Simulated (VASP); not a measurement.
# BeNi (Pm-3m) in VASP: a series of runs, part 2 of 2

VASP 6.6.1.

### 3 Relaxation of cell and atoms, PBEsol

This run uses another cell than the first one, of 8.66 Å³/atom.

INCAR reads:

```
PREC = Accurate
ENCUT = 600
EDIFF = 1E-6
ISMEAR = -1
SIGMA = 0.1
LREAL = False
LASPH = True
NELM = 60
ALGO = Normal
ISIF = 3
LWAVE = False
LCHARG = False
GGA = PS
IBRION = 2
NSW = 100
EDIFFG = -0.002
```

KPOINTS reads:

```
regular mesh
0
Gamma
  18 18 18
```

POSCAR reads:

```
BeNi
1.0
    2.5869995900      0.0000000000      0.0000000000
    0.0000000000      2.5869995900      0.0000000000
    0.0000000000      0.0000000000      2.5869995900
Be Ni
1 1
Direct
    0.0000000000      0.0000000000      0.0000000000
    0.5000000000      0.5000000000      0.5000000000
```

Potentials or basis: VASP PAW PBE potentials, release 64 (Be, Ni).

The run is started by

```console
$ cat potpaw_PBE.64/Be/POTCAR potpaw_PBE.64/Ni/POTCAR > POTCAR
$ mpirun -np 1 vasp_std > vasp.out
```

OUTCAR:

```text
PREC = Accurate
   ENCUT = 600
   EDIFF = 1E-6
   ISMEAR = -1
   LREAL = False
   LASPH = True
   NELM = 60
   ISIF = 3
   GGA = PS
   IBRION = 2
   NSW = 100
   EDIFFG = -0.002

 ion  position               nearest neighbor table
   1  0.000  0.000  0.000-   2 2.24   2 2.24   2 2.24   2 2.24   2 2.24   2 2.24   2 2.24   2 2.24

   2  0.500  0.500  0.500-   1 2.24   1 2.24   1 2.24   1 2.24   1 2.24   1 2.24   1 2.24   1 2.24

  LATTYP: Found a simple cubic cell.
 ALAT       =     2.5869995900

  Lattice vectors:

 A1 = (   2.5869995900,   0.0000000000,   0.0000000000)
 A2 = (   0.0000000000,   2.5869995900,   0.0000000000)
 A3 = (   0.0000000000,   0.0000000000,   2.5869995900)

Analysis of symmetry for initial positions (statically):
=====================================================================
 Subroutine PRICEL returns:
 Original cell was already a primitive cell.

 Routine SETGRP: Setting up the symmetry group for a
 simple cubic supercell.

 Subroutine GETGRP returns: Found 48 space group operations
 (whereof 48 operations were pure point group operations)
 out of a pool of 48 trial point group operations.

The static configuration has the point symmetry O_h .

Analysis of symmetry for dynamics (positions and initial velocities):
=====================================================================
 Subroutine PRICEL returns:
 Original cell was already a primitive cell.

 Routine SETGRP: Setting up the symmetry group for a
 simple cubic supercell.

 Subroutine GETGRP returns: Found 48 space group operations
 (whereof 48 operations were pure point group operations)
 out of a pool of 48 trial point group operations.

The dynamic configuration has the point symmetry O_h .

 Subroutine INISYM returns: Found 48 space group operations
 (whereof 48 operations are pure point group operations),
 and found     1 'primitive' translations

----------------------------------------------------------------------------------------

                                     Primitive cell

  volume of cell :      17.3137

  direct lattice vectors                    reciprocal lattice vectors
     2.586999590  0.000000000  0.000000000     0.386548187  0.000000000  0.000000000
     0.000000000  2.586999590  0.000000000     0.000000000  0.386548187  0.000000000
     0.000000000  0.000000000  2.586999590     0.000000000  0.000000000  0.386548187

  length of vectors
     2.586999590  2.586999590  2.586999590     0.386548187  0.386548187  0.386548187

  position of ions in fractional coordinates (direct lattice)
     0.000000000  0.000000000  0.000000000
     0.500000000  0.500000000  0.500000000

  ion indices of the primitive-cell ions
   primitive index   ion index
                 1           1
                 2           2

----------------------------------------------------------------------------------------

 KPOINTS: regular mesh

Automatic generation of k-mesh.
 Grid dimensions read from file:
 generate k-points for:   18   18   18

 Generating k-lattice:

  Cartesian coordinates                     Fractional coordinates (reciprocal lattice)
[... 49 lines left out ...]
   NGXF,Y,Z  is equivalent  to a cutoff of  30.85, 30.85, 30.85 a.u.
 SYSTEM =  unknown system
   PREC   = accura    normal or accurate (medium, high low for compatibility)
   ISTART =      0    job   : 0-new  1-cont  2-samecut
   ICHARG =      2    charge: 1-file 2-atom 10-const
   ISPIN  =      1    spin polarized calculation?
   LNONCOLLINEAR =      F non collinear calculations
   LSORBIT =      F    spin-orbit coupling
   LASPH  =      T    aspherical Exc in radial PAW
   ENCUT  =  600.0 eV  44.10 Ry    6.64 a.u.   5.17  5.17  5.17*2*pi/ulx,y,z
   NELM   =     60;   NELMIN=  2; NELMDL= -5     # of ELM steps
   EDIFF  = 0.1E-05   stopping-criterion for ELM
   LREAL  =      F    real-space projection
   EDIFFG = -.2E-02   stopping-criterion for IOM
   NSW    =    100    number of steps for IOM
   IBRION =      2    ionic relax: 0-MD 1-quasi-New 2-CG
   NFREE  =      1    steps in history (QN), initial steepest desc. (CG)
   ISIF   =      3    stress and relaxation
   ISYM   =      2    0-nonsym 1-usesym 2-fastsym
   POTIM  = 0.5000    time-step for ionic-motion
   TEBEG  =    0.0;   TEEND  =   0.0 temperature during run
   PSTRESS=    0.0 pullay stress
   NELECT =      12.0000    total number of electrons
   NUPDOWN=      -1.0000    fix difference up-down
   EMIN   =  10.00;   EMAX   =-10.00  energy-range for DOS
   EFERMI =   0.00;   METHOD = LEGACY
   ISMEAR =    -1;   SIGMA  =   0.10  broadening in eV -4-tet -1-fermi 0-gaus
   EFERMI_NEDOS =   21; number of points for ismear=-14 and -15
   IALGO  =     38    algorithm
   IMIX   =      4    mixing-type and parameters
     AMIX     =   0.40;   BMIX     =  1.00
     AMIX_MAG =   1.60;   BMIX_MAG =  1.00
  volume/ion in A,a.u.               =       8.66        58.42
  Fermi-wavevector in a.u.,A,eV,Ry     =   1.448790  2.737817 28.558541  2.098994
  Thomas-Fermi vector in A             =   2.566591
   LORBIT       =      0    0 simple, 1 ext, 2 COOP (PROOUT), +10 PAW based schemes
   GGA     = PS    functional components
   LHFCALC =     F    Hartree Fock is set to
   AEXX    =    0.0000 exact exchange contribution
   IVDW    =     0    specifies the selected vdW correction
   LEPSILON=     F    determine dielectric tensor
   LRPA    =     F    only Hartree local field effects (RPA)
 conjugate gradient relaxation of ions
 non-spin polarized calculation
  energy-cutoff  :      600.00
  volume of cell :       17.31
 maximum number of plane-waves:       597
 NGX is ok and might be reduce to    24
   NGX = 11   NGY = 11   NGZ = 11

--------------------------------------- Ionic step        1  -------------------------------------------

 number of electron      12.0000004 magnetization

 Free energy of the ion-electron system (eV)
  ---------------------------------------------------
  ext. energy  EPLUGINS =         0.00000000
  ---------------------------------------------------
  free energy    TOTEN  =       -11.13108032 eV

  energy without entropy =      -11.10276840  energy(sigma->0) =      -11.11692436

------------------------ aborting loop because EDIFF is reached ----------------------------------------

  FORCE on cell =-STRESS in cart. coord.  units (eV):
  Direction    XX          YY          ZZ          XY          YZ          ZX
  --------------------------------------------------------------------------------------
  -------------------------------------------------------------------------------------
  Total       -0.0542744     -0.0542744     -0.0542744     -0.0000000     -0.0000000     -0.0000000
  in kB       -5.0224578     -5.0224578     -5.0224578     -0.0000000     -0.0000000     -0.0000000
  external PRESSURE =      -5.0224578 kB  Pullay stress =       0.0000000 kB
[... 59 lines left out ...]
--------------------------------------- Ionic step        3  -------------------------------------------

 number of electron      12.0000003 magnetization

 Free energy of the ion-electron system (eV)
  ---------------------------------------------------
  ext. energy  EPLUGINS =         0.00000000
  ---------------------------------------------------
  free energy    TOTEN  =       -11.13116344 eV

  energy without entropy =      -11.10293856  energy(sigma->0) =      -11.11705100

 E-fermi :   9.1841     XC(G=0): -12.6498

 val. band max:        9.1788010049   @ k =   0.5000   0.1667   0.0556
 cond. band min:       9.1854924749   @ k =   0.5000   0.2778   0.1111
 fundamental gap:      0.0066914701
 Fermi energy:         9.1841448131

 k-point     1 :       0.0000    0.0000    0.0000
  band No.  band energies     occupation
      1      -1.2920      2.00000
      2       5.5219      2.00000
      3       5.5219      2.00000
      4       7.8581      2.00000
      5       7.8581      2.00000
      6       7.8581      2.00000
      7      16.2082      0.00000
      8      16.2082      0.00000
      9      16.2082      0.00000
     10      23.5707      0.00000
[... 287 lines left out ...]
 k-point    24 :       0.3333    0.1111    0.0000
  band No.  band energies     occupation
      1       1.0538      2.00000
      2       5.2914      2.00000
      3       5.9036      2.00000
      4       6.9508      2.00000
      5       7.0735      2.00000
      6       7.8226      2.00000
      7      10.4658      0.00001
      8      17.7640      0.00000
      9      19.4131      0.00000
     10      25.0301      0.00000

 [... further k-points ...]

------------------------ aborting loop because EDIFF is reached ----------------------------------------

  FORCE on cell =-STRESS in cart. coord.  units (eV):
  Direction    XX          YY          ZZ          XY          YZ          ZX
  --------------------------------------------------------------------------------------
  -------------------------------------------------------------------------------------
  Total        0.0032671      0.0032671      0.0032671      0.0000000      0.0000000      0.0000000
  in kB        0.3032089      0.3032089      0.3032089      0.0000000      0.0000000      0.0000000
  external PRESSURE =       0.3032089 kB  Pullay stress =       0.0000000 kB
[... 17 lines left out ...]
  FREE ENERGIE OF THE ION-ELECTRON SYSTEM (eV)
  ---------------------------------------------------
  free  energy   TOTEN  =       -11.1311634388 eV

  energy  without entropy=      -11.1029385610  energy(sigma->0) =      -11.11705100

 reached required accuracy - stopping structural energy minimisation
```

OSZICAR:

```text
N       E                     dE             d eps       ncg     rms          rms(c)
DAV:   1     0.365251479359E+02    0.36525E+02   -0.69943E+03  4424   0.171E+03
DAV:   2    -0.126563562606E+02   -0.49182E+02   -0.46776E+02  4424   0.215E+02
[... 19 lines left out ...]
       N       E                     dE             d eps       ncg     rms          rms(c)
DAV:   1    -0.111314427448E+02   -0.29196E-03   -0.36474E-03  4840   0.109E+00    0.150E-01
DAV:   2    -0.111316004370E+02   -0.15769E-03   -0.90106E-03  4914   0.151E+00    0.165E-01
DAV:   3    -0.111311724973E+02    0.42794E-03   -0.32375E-03  4906   0.917E-01    0.224E-02
DAV:   4    -0.111311633454E+02    0.91519E-05   -0.22607E-05  4748   0.575E-02    0.171E-03
DAV:   5    -0.111311634388E+02   -0.93400E-07   -0.38738E-07  2440   0.817E-03
   3 F= -.11131163E+02 E0= -.11117051E+02  d E =-.831164E-04
```

CONTCAR:

```text
BeNi
   1.00000000000000
     2.5844995566659743   -0.0000000000000000   -0.0000000000000000
    -0.0000000000000000    2.5844995566659743    0.0000000000000000
    -0.0000000000000000   -0.0000000000000000    2.5844995566659743
  Be              Ni
     1     1
Direct
     0.0000000000000000    0.0000000000000000    0.0000000000000000
     0.5000000000000000    0.5000000000000000    0.5000000000000000

  0.00000000E+00  0.00000000E+00  0.00000000E+00
  0.00000000E+00  0.00000000E+00  0.00000000E+00
```

Run time: 25 s. Hardware: 1 thread of Intel Xeon 6975P-C (Granite Rapids), shared host; peak memory 0.18 GiB.

Results:

| Property | Result |
| --- | --- |
| Free energy | -11.1312 eV |
| Relaxed volume | 8.63 Å³/atom |
| Relaxed cell | a = 2.584 Å, b = 2.584 Å, c = 2.584 Å, α = 90.00°, β = 90.00°, γ = 90.00° |
| Space group after relaxing (to 0.1 Å) | Pm-3m (No. 221) |
| Energy gained by relaxing | 0.0 meV/atom |
| Ionic steps | 3 |
| Pressure after relaxing | 0.0 GPa |
| Band gap on the k mesh | zero (bands 6 and 7 overlap by 6.48 eV) |

Final structure:
```yaml
crystal:
  lattice:
    - [2.58450, 0.00000, 0.00000]
    - [0.00000, 2.58450, 0.00000]
    - [0.00000, 0.00000, 2.58450]
  atoms:
    - { symbol: Be, position: [0.00000, 0.00000, 0.00000] }
    - { symbol: Ni, position: [0.50000, 0.50000, 0.50000] }
```

Caveat: the PAW data sets were made with another functional, which shifts forces and pressure a little. Spin polarisation is off, so any magnetic state and its effect on volume and gap are missing.
